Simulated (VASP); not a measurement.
## Lattice of P2W, functional by functional

How much does the relaxed cell of P2W depend on the functional? The starting structure is a measured crystal structure from the Crystallography Open Database. The first relaxation on each setting starts from this cell expanded by 3 % in volume.

Method: Kohn-Sham DFT with plane waves and PAW; PBEsol, LDA, PBE, PBEsol + D3(BJ), r2SCAN, PBEsol+U (W d 6.2 eV), LDA+U (W d 6.2 eV) and r2SCAN + rVV10, in VASP 6.6.1.

### Step 1. The structure

Symmetry: Cmc2_1, No. 36, orthorhombic system. The conventional cell has a = 3.165 Å, b = 11.160 Å, c = 4.973 Å, α = 90.00°, β = 90.00°, γ = 90.00°. Nearest to W lie 7 P at 2.48 to 2.49 Å. P has 1 P at 2.15 Å and 3 W at 2.49 Å nearest. Nearest to P lie 1 P at 2.15 Å and 4 W at 2.48 to 2.49 Å. Farther neighbours are not listed.

Structure file:

```
W P
1.0
     3.16490    0.00000    0.00000
     0.00000    0.00000    4.97320
     1.58245   -5.57995    0.00000
W P
2 4
Cartesian
  3.1649 -1.0394 2.4866
  1.5824 -4.5405 0.0000
  3.1649 -3.3257 1.4935
  1.5824 -2.2543 3.9801
  3.1649 -4.7976 3.0670
  1.5824 -0.7823 0.5804
```

### Step 2. Relaxation with PBEsol

PBEsol restores the gradient expansion of exchange and is tuned for the cells of solids. This run starts from the cell of an earlier relaxation, which isn't shown; the restart sets up the plane waves anew.

File INCAR:

```
SYSTEM = P2W
PREC = Accurate
ENCUT = 450
EDIFF = 1E-06
NELM = 100
ISMEAR = 0
SIGMA = 0.05
LREAL = .FALSE.
ALGO = Normal
GGA = PS
NBANDS = 22
LASPH = .TRUE.
LORBIT = 11
LWAVE = .FALSE.
LCHARG = .FALSE.
KPAR = 8
IBRION = 2
NSW = 50
ISIF = 3
EDIFFG = -0.006
```

File POSCAR:

```
P2W
1.0
    3.1462286768      0.0000000000      0.0000000000
    0.0000000000      0.0000000000      4.9485622448
    1.5731143384     -5.5711029319      0.0000000000
W P
2 4
Direct
    0.9066875572      0.5004374070      0.1866248856
    0.0933124428      0.0004374070      0.8133751144
    0.7031238420      0.2994861434      0.5937523161
    0.2968761580      0.7994861434      0.4062476839
    0.5702082294      0.6170764496      0.8595835412
    0.4297917706      0.1170764496      0.1404164588
```

File KPOINTS:

```
Automatic mesh
0
Gamma
10 6 10
0 0 0
```

PAW data sets: W and P (PBE family, release 64).

Launch:

```sh
$ mpirun -np 8 vasp_std
```

The log of the run:

```text
[banner, memory and clock lines left out]
running    8 mpi-ranks, on    1 nodes
 distrk:  each k-point on    1 cores,    8 groups
 distr:  one band on    1 cores,    1 groups

 POSCAR found type information on POSCAR W P
 POSCAR found :  2 types and       6 ions
|                                                                             |
|           W    W    AA    RRRRR   N    N  II  N    N   GGGG   !!!           |
|           W    W   A  A   R    R  NN   N  II  NN   N  G    G  !!!           |
|           W    W  A    A  R    R  N N  N  II  N N  N  G       !!!           |
|           W WW W  AAAAAA  RRRRR   N  N N  II  N  N N  G  GGG   !            |
|           WW  WW  A    A  R   R   N   NN  II  N   NN  G    G                |
|           W    W  A    A  R    R  N    N  II  N    N   GGGG   !!!           |
|                                                                             |
|     For optimal performance we recommend to set                             |
|       NCORE = 2 up to number-of-cores-per-socket                            |
|     NCORE specifies how many cores store one orbital (NPAR=cpu/NCORE).      |
|     This setting can greatly improve the performance of VASP for DFT.       |
|     The default, NCORE=1 might be grossly inefficient on modern             |
|     multi-core architectures or massively parallel machines. Do your        |
|     Unfortunately you need to use the default for GW and RPA                |
|     calculations (for HF NCORE is supported but not extensively tested      |
|     yet).                                                                   |
|                                                                             |

|                                                                             |
|               ----> ADVICE to this user running VASP <----                  |
|                                                                             |
|     You enforced a specific xc type in the INCAR file but a different       |
|     [... a line on the potential file left out ...]
|     I HOPE YOU KNOW WHAT YOU ARE DOING!                                     |
|                                                                             |

 LDA part: xc-table for (Slater+PW92), standard interpolation
 POSCAR, INCAR and KPOINTS ok, starting setup
 FFT: planning ... GRIDC
 FFT: planning ... GRID_SOFT
 FFT: planning ... GRID
 WAVECAR not read
 entering main loop
       N       E                     dE             d eps       ncg     rms          rms(c)
DAV:   1     0.101304565508E+03    0.10130E+03   -0.12833E+04  5456   0.115E+03
DAV:   2    -0.463450458647E+02   -0.14765E+03   -0.13876E+03  7050   0.249E+02
DAV:   3    -0.553401806127E+02   -0.89951E+01   -0.86782E+01  7560   0.545E+01
DAV:   4    -0.555395526994E+02   -0.19937E+00   -0.19760E+00  7294   0.871E+00
DAV:   5    -0.555443913704E+02   -0.48387E-02   -0.48317E-02  7522   0.121E+00    0.380E+01
DAV:   6    -0.539928907879E+02    0.15515E+01   -0.67644E+00  8388   0.129E+01    0.160E+01
DAV:   7    -0.537498296014E+02    0.24306E+00   -0.12304E+00  7344   0.666E+00    0.914E+00
DAV:   8    -0.536751821223E+02    0.74647E-01   -0.21932E-01  7726   0.301E+00    0.673E-01
DAV:   9    -0.536744583558E+02    0.72377E-03   -0.17249E-02  7168   0.755E-01    0.489E-01
DAV:  10    -0.536742662297E+02    0.19213E-03   -0.15755E-03  7000   0.235E-01    0.235E-01
DAV:  11    -0.536742203380E+02    0.45892E-04   -0.35756E-04  7346   0.109E-01    0.661E-02
DAV:  12    -0.536742243730E+02   -0.40350E-05   -0.63688E-05  6900   0.533E-02    0.184E-02
DAV:  13    -0.536742226532E+02    0.17198E-05   -0.48504E-06  6760   0.129E-02    0.917E-03
DAV:  14    -0.536742220167E+02    0.63649E-06   -0.14800E-06  4794   0.772E-03
   1 F= -.53674222E+02 E0= -.53673585E+02  d E =-.536742E+02
 curvature:   0.00 expect dE= 0.000E+00 dE for cont linesearch  0.000E+00
 trial: gam= 0.00000 g(F)=  0.400E-05 g(S)=  0.131E-05 ort = 0.000E+00 (trialstep = 0.100E+01)
 search vector abs. value=  0.531E-05
 reached required accuracy - stopping structural energy minimisation
```

Run time: 26 s. Hardware: 8 MPI ranks of AMD EPYC 7R43, shared host; peak memory 2.2 GiB; 3.3 min of CPU time.

The logs omit lines about the potential files and the build; timing stands in the text.

From OUTCAR (step 2):

```text
ion  position               nearest neighbor table
   1  0.907  0.500  0.187-   5 2.48   5 2.48   3 2.48   6 2.48   6 2.48   4 2.48   4 2.48   2 3.23
                             2 3.23
   2  0.093  0.000  0.813-   6 2.48   6 2.48   4 2.48   5 2.48   5 2.48   3 2.48   3 2.48   1 3.23
                             1 3.23
   3  0.703  0.299  0.594-   5 2.16   1 2.48   2 2.48   2 2.48
   4  0.297  0.799  0.406-   6 2.16   2 2.48   1 2.48   1 2.48
   5  0.570  0.617  0.860-   3 2.16   1 2.48   1 2.48   2 2.48   2 2.48   6 2.93   6 2.93
   6  0.430  0.117  0.140-   4 2.16   2 2.48   2 2.48   1 2.48   1 2.48   5 2.93   5 2.93

  LATTYP: Found a base centered orthorhombic cell.
 ALAT       =     3.1462286768
 B/A-ratio  =     3.5414481935
 C/A-ratio  =     1.5728552350

 Subroutine GETGRP returns: Found  4 space group operations
 (whereof  2 operations were pure point group operations)

The static configuration has the point symmetry C_1h.
 The point group associated with its full space group is C_2v.

 Found    124 irreducible k-points:

   k-points           NKPTS =    124   k-points in BZ     NKDIM =    124   number of bands    NBANDS=     22

   dimension x,y,z NGX =    24 NGY =   36 NGZ =   40
   dimension x,y,z NGXF=    48 NGYF=   72 NGZF=   80

   ENCUT  =  450.0 eV  33.07 Ry    5.75 a.u.   5.44  8.56 10.01*2*pi/ulx,y,z

   NELECT =      32.0000    total number of electrons

 k-points in reciprocal lattice and weights: Automatic mesh
   0.00000000  0.00000000  0.00000000       0.002
   0.10000000  0.00000000  0.00000000       0.007
   0.20000000  0.00000000  0.00000000       0.007
   0.30000000  0.00000000  0.00000000       0.007
   0.40000000  0.00000000  0.00000000       0.007
   0.50000000  0.00000000  0.00000000       0.003
   0.00000000  0.16666667  0.00000000       0.003
   0.10000000  0.16666667  0.00000000       0.013
   0.20000000  0.16666667  0.00000000       0.013
[...]
0.00000000  0.33333333  0.50000000       0.003
   0.00000000  0.50000000  0.50000000       0.002

 average (electrostatic) potential at core
       1 -36.0334       2 -36.0334       3 -79.6670       4 -79.6670       5 -79.9535
       6 -79.9535

 E-fermi :   9.2840

 k-point     1 :       0.0000    0.0000    0.0000
  band No.  band energies     occupation
    ...
     12       6.7651      2.00000
     13       7.1411      2.00000
     14       7.7466      2.00000
     15       8.0177      2.00000
     16       8.3973      2.00000
     17       9.5867      0.00000
     18      10.6353      0.00000
     19      10.6495      0.00000
     20      11.3184      0.00000
     21      12.1693      0.00000
    ...

 k-point     2 :       0.1000    0.0000    0.0000
  band No.  band energies     occupation
    ...
     12       6.7010      2.00000
     13       7.0063      2.00000
     14       7.6718      2.00000
     15       8.1905      2.00000
     16       8.6439      2.00000
     17       9.9661      0.00000
     18      10.3982      0.00000
     19      11.0005      0.00000
     20      11.4130      0.00000
     21      12.0710      0.00000
    ...

 k-point     3 :       0.2000    0.0000    0.0000
  band No.  band energies     occupation
    ...
     12       6.4138      2.00000
     13       6.7036      2.00000
     14       7.2736      2.00000
     15       8.3396      2.00000
     16       9.0816      2.00000
     17      10.0901      0.00000
     18      10.3062      0.00000
     19      11.4120      0.00000
     20      11.6964      0.00000
     21      12.3699      0.00000
    ...

  Total        0.0093367     -0.0086355      0.0011107      0.0000000      0.0000000      0.0000000
  in kB        0.1724621     -0.1595106      0.0205159      0.0000000      0.0000000      0.0000000
  external PRESSURE =       0.0111558 kB  Pullay stress =       0.0000000 kB

  energy-cutoff  :      450.00
  volume of cell :       86.74
      direct lattice vectors                 reciprocal lattice vectors
     3.146228677  0.000000000  0.000000000     0.317840851  0.089748835  0.000000000
     0.000000000  0.000000000  4.948562245     0.000000000  0.000000000  0.202078897
     1.573114338 -5.571102932  0.000000000     0.000000000 -0.179497671  0.000000000

 POSITION                                       TOTAL-FORCE (eV/Angst)
 -----------------------------------------------------------------------------------
      3.14623     -1.03971      2.47645         0.000000     -0.001487     -0.000369
      1.57311     -4.53140      0.00216        -0.000000      0.001487     -0.000369
      3.14623     -3.30786      1.48203         0.000000      0.000391     -0.003552
      1.57311     -2.26325      3.95631         0.000000     -0.000391     -0.003552
      3.14623     -4.78883      3.05364         0.000000      0.003313      0.003921
      1.57311     -0.78227      0.57936        -0.000000     -0.003313      0.003921
 -----------------------------------------------------------------------------------
    total drift:                               -0.000000      0.000000      0.000655

  FREE ENERGIE OF THE ION-ELECTRON SYSTEM (eV)
  ---------------------------------------------------
  free  energy   TOTEN  =       -53.6742220167 eV

  energy  without entropy=      -53.6729484040  energy(sigma->0) =      -53.67358521

 reached required accuracy - stopping structural energy minimisation

 total charge
# of ion       s       p       d       tot
------------------------------------------
    1        0.562   0.686   4.469   5.717
    2        0.562   0.686   4.469   5.717
    3        1.030   1.454   0.000   2.484
    4        1.030   1.454   0.000   2.484
    5        1.022   1.464   0.000   2.486
    6        1.022   1.464   0.000   2.486
--------------------------------------------------
tot          5.228   7.209   8.938  21.375

[... 3 further parts left out ...]
```

The PAW data sets were made with PBE, which is usual practice but a small mismatch for other functionals. The data set W keeps the semicore shell frozen, which is cheaper and a little less accurate. The run keeps the 4 symmetry operations of its start, so it cannot find a distortion of lower symmetry.

With PBEsol the relaxed cell holds 14.456 Å³ an atom, -1.24 % against the measured cell, with a = 3.146 Å, b = 11.142 Å and c = 4.949 Å.

### Step 3. Relaxation with LDA

LDA, the lowest rung, knows the local density alone. This run starts from the cell of an earlier relaxation, which isn't shown; the restart sets up the plane waves anew.

Edit INCAR of step 2 so:

```diff
@@ -9,3 +9,3 @@
 ALGO = Normal
-GGA = PS
+GGA = CA
 NBANDS = 22
```

File POSCAR:

```
P2W
1.0
    3.1311774333      0.0000000000      0.0000000000
    0.0000000000      0.0000000000      4.9280394695
    1.5655887166     -5.5452929723      0.0000000000
W P
2 4
Direct
    0.9066329164      0.5001420255      0.1867341672
    0.0933670836      0.0001420255      0.8132658328
    0.7029293767      0.2997290435      0.5941412466
    0.2970706233      0.7997290435      0.4058587534
    0.5701789890      0.6171289310      0.8596420220
    0.4298210110      0.1171289310      0.1403579780
```

KPOINTS is that of step 2.

The projector-augmented-wave data sets are W and P (LDA family, release 64).

Launch:

```sh
$ mpirun -np 8 vasp_std
```

The log of the run:

```text
[banner, memory and clock lines left out]
running    8 mpi-ranks, on    1 nodes
[...]
[... a notice as in an earlier step ...]

 LDA part: xc-table for (Slater(with rela. corr.)+CA(PZ))
 , standard interpolation
 POSCAR, INCAR and KPOINTS ok, starting setup
[...]
entering main loop
       N       E                     dE             d eps       ncg     rms          rms(c)
DAV:   1     0.969155835238E+02    0.96916E+02   -0.12949E+04  5456   0.115E+03
DAV:   2    -0.492699850077E+02   -0.14619E+03   -0.13782E+03  7128   0.234E+02
DAV:   3    -0.572872906628E+02   -0.80173E+01   -0.77531E+01  7400   0.507E+01
DAV:   4    -0.574513084238E+02   -0.16402E+00   -0.16290E+00  7206   0.773E+00
[...]
DAV:  12    -0.555584883589E+02   -0.10749E-05   -0.69962E-05  6866   0.514E-02    0.186E-02
DAV:  13    -0.555584873384E+02    0.10205E-05   -0.42392E-06  6590   0.123E-02    0.109E-02
DAV:  14    -0.555584868608E+02    0.47761E-06   -0.19622E-06  4590   0.838E-03
   1 F= -.55558487E+02 E0= -.55557828E+02  d E =-.555585E+02
[...]
reached required accuracy - stopping structural energy minimisation
```

The job ended after 24 s (8 MPI ranks; peak memory 2 GiB).

Parts of OUTCAR (step 3):

```text
  Total        0.0332599      0.0191789      0.0064069      0.0000000      0.0000000      0.0000000
  in kB        0.6227660      0.3591105      0.1199638      0.0000000      0.0000000      0.0000000
  external PRESSURE =       0.3672801 kB  Pullay stress =       0.0000000 kB

 POSITION                                       TOTAL-FORCE (eV/Angst)
 -----------------------------------------------------------------------------------
      3.13118     -1.03550      2.46472         0.000000      0.003357      0.001522
      1.56559     -4.50980      0.00070        -0.000000     -0.003357      0.001522
      3.13118     -3.29469      1.47708         0.000000      0.002315     -0.003767
      1.56559     -2.25061      3.94110        -0.000000     -0.002315     -0.003767
      3.13118     -4.76697      3.04124         0.000000      0.004342      0.002246
      1.56559     -0.77833      0.57722        -0.000000     -0.004342      0.002246
 -----------------------------------------------------------------------------------
    total drift:                                0.000000     -0.000000      0.000589

  FREE ENERGIE OF THE ION-ELECTRON SYSTEM (eV)
  ---------------------------------------------------
  free  energy   TOTEN  =       -55.5584868608 eV

  energy  without entropy=      -55.5571685575  energy(sigma->0) =      -55.55782771

[... 2 parts as in an earlier step ...]

[... 2 further parts left out ...]
[key lines of the parts left out:]
E-fermi :   9.5077
```

With LDA the relaxed cell holds 14.261 Å³ an atom, -2.57 % against the measured cell, with a = 3.131 Å, b = 11.091 Å and c = 4.928 Å. That is -1.35 % from PBEsol.

### Step 4. Relaxation with PBE

PBE, the usual starting point, adds the gradient of the density. This run starts from the cell of an earlier relaxation, which isn't shown; the restart sets up the plane waves anew.

Edit INCAR of step 3 so:

```diff
@@ -9,3 +9,3 @@
 ALGO = Normal
-GGA = CA
+GGA = PE
 NBANDS = 22
```

File POSCAR:

```
P2W
1.0
    3.1810171345      0.0000000000      0.0000000000
    0.0000000000      0.0000000000      4.9949713099
    1.5905085673     -5.6060267814      0.0000000000
W P
2 4
Direct
    0.9065539156      0.4999169050      0.1868921687
    0.0934460844      0.9999169050      0.8131078313
    0.7019181347      0.3000272209      0.5961637306
    0.2980818653      0.8000272209      0.4038362694
    0.5697888598      0.6170558741      0.8604222805
    0.4302111402      0.1170558741      0.1395777195
```

KPOINTS is that of step 3.

Potentials, in the order of the species: W and P (PBE family, release 64).

Launch:

```sh
$ mpirun -np 8 vasp_std
```

The log of the run:

```text
[banner, memory and clock lines left out]
running    8 mpi-ranks, on    1 nodes
[...]
[... a notice as in an earlier step ...]

 LDA part: xc-table for (Slater+PW92), standard interpolation
 POSCAR, INCAR and KPOINTS ok, starting setup
[...]
entering main loop
       N       E                     dE             d eps       ncg     rms          rms(c)
DAV:   1     0.104263441978E+03    0.10426E+03   -0.12815E+04  5456   0.115E+03
DAV:   2    -0.427994632285E+02   -0.14706E+03   -0.13839E+03  7016   0.248E+02
DAV:   3    -0.517079747238E+02   -0.89085E+01   -0.85980E+01  7544   0.540E+01
DAV:   4    -0.519114520825E+02   -0.20348E+00   -0.20189E+00  7448   0.869E+00
[...]
DAV:  12    -0.499217226663E+02   -0.88299E-05   -0.62014E-05  6960   0.520E-02    0.196E-02
DAV:  13    -0.499217205033E+02    0.21631E-05   -0.57196E-06  6896   0.134E-02    0.849E-03
DAV:  14    -0.499217198528E+02    0.65043E-06   -0.16254E-06  5046   0.805E-03
   1 F= -.49921720E+02 E0= -.49920637E+02  d E =-.499217E+02
[...]
reached required accuracy - stopping structural energy minimisation
```

Wall time 24 s (8 MPI ranks); peak memory 2.3 GiB; 3 min of CPU time.

OUTCAR, selected parts (step 4):

```text
  Total       -0.0065136      0.0210261      0.0079716     -0.0000000      0.0000000      0.0000000
  in kB       -0.1171595      0.3781948      0.1433846     -0.0000000      0.0000000      0.0000000
  external PRESSURE =       0.1348066 kB  Pullay stress =       0.0000000 kB

 POSITION                                       TOTAL-FORCE (eV/Angst)
 -----------------------------------------------------------------------------------
      3.18102     -1.04772      2.49707        -0.000000      0.001062     -0.001571
      1.59051     -4.55830      4.99456         0.000000     -0.001062     -0.001571
      3.18102     -3.34211      1.49863        -0.000000      0.000262      0.001028
      1.59051     -2.26392      3.99611         0.000000     -0.000262      0.001028
      3.18102     -4.82355      3.08218         0.000000     -0.004274      0.000544
      1.59051     -0.78248      0.58469        -0.000000      0.004274      0.000544
 -----------------------------------------------------------------------------------
    total drift:                                0.000000     -0.000000      0.000202

  FREE ENERGIE OF THE ION-ELECTRON SYSTEM (eV)
  ---------------------------------------------------
  free  energy   TOTEN  =       -49.9217198528 eV

  energy  without entropy=      -49.9195540005  energy(sigma->0) =      -49.92063693

[... 2 parts as in an earlier step ...]

[... 2 further parts left out ...]
[key lines of the parts left out:]
E-fermi :   9.0547
```

The log as kept lacks single lines of electronic cycles.

With PBE the relaxed cell holds 14.846 Å³ an atom, +1.42 % against the measured cell, with a = 3.181 Å, b = 11.212 Å and c = 4.995 Å. That is +2.69 % from PBEsol.

(Part 1 of 2 ends here.)

[Lines on the potential files, build, host, timing and source positions are cut from VASP's logs without a mark.]

[Logs are printed without paths, hosts, clocks, repeated set-up lines and the standing remarks that a program may print on its own settings, such as how far it seeks lower states.]

[Hosts, paths, dates, database ids (printed as entryN), source tags and the programs' standing remarks are cut or masked in the printed files.]
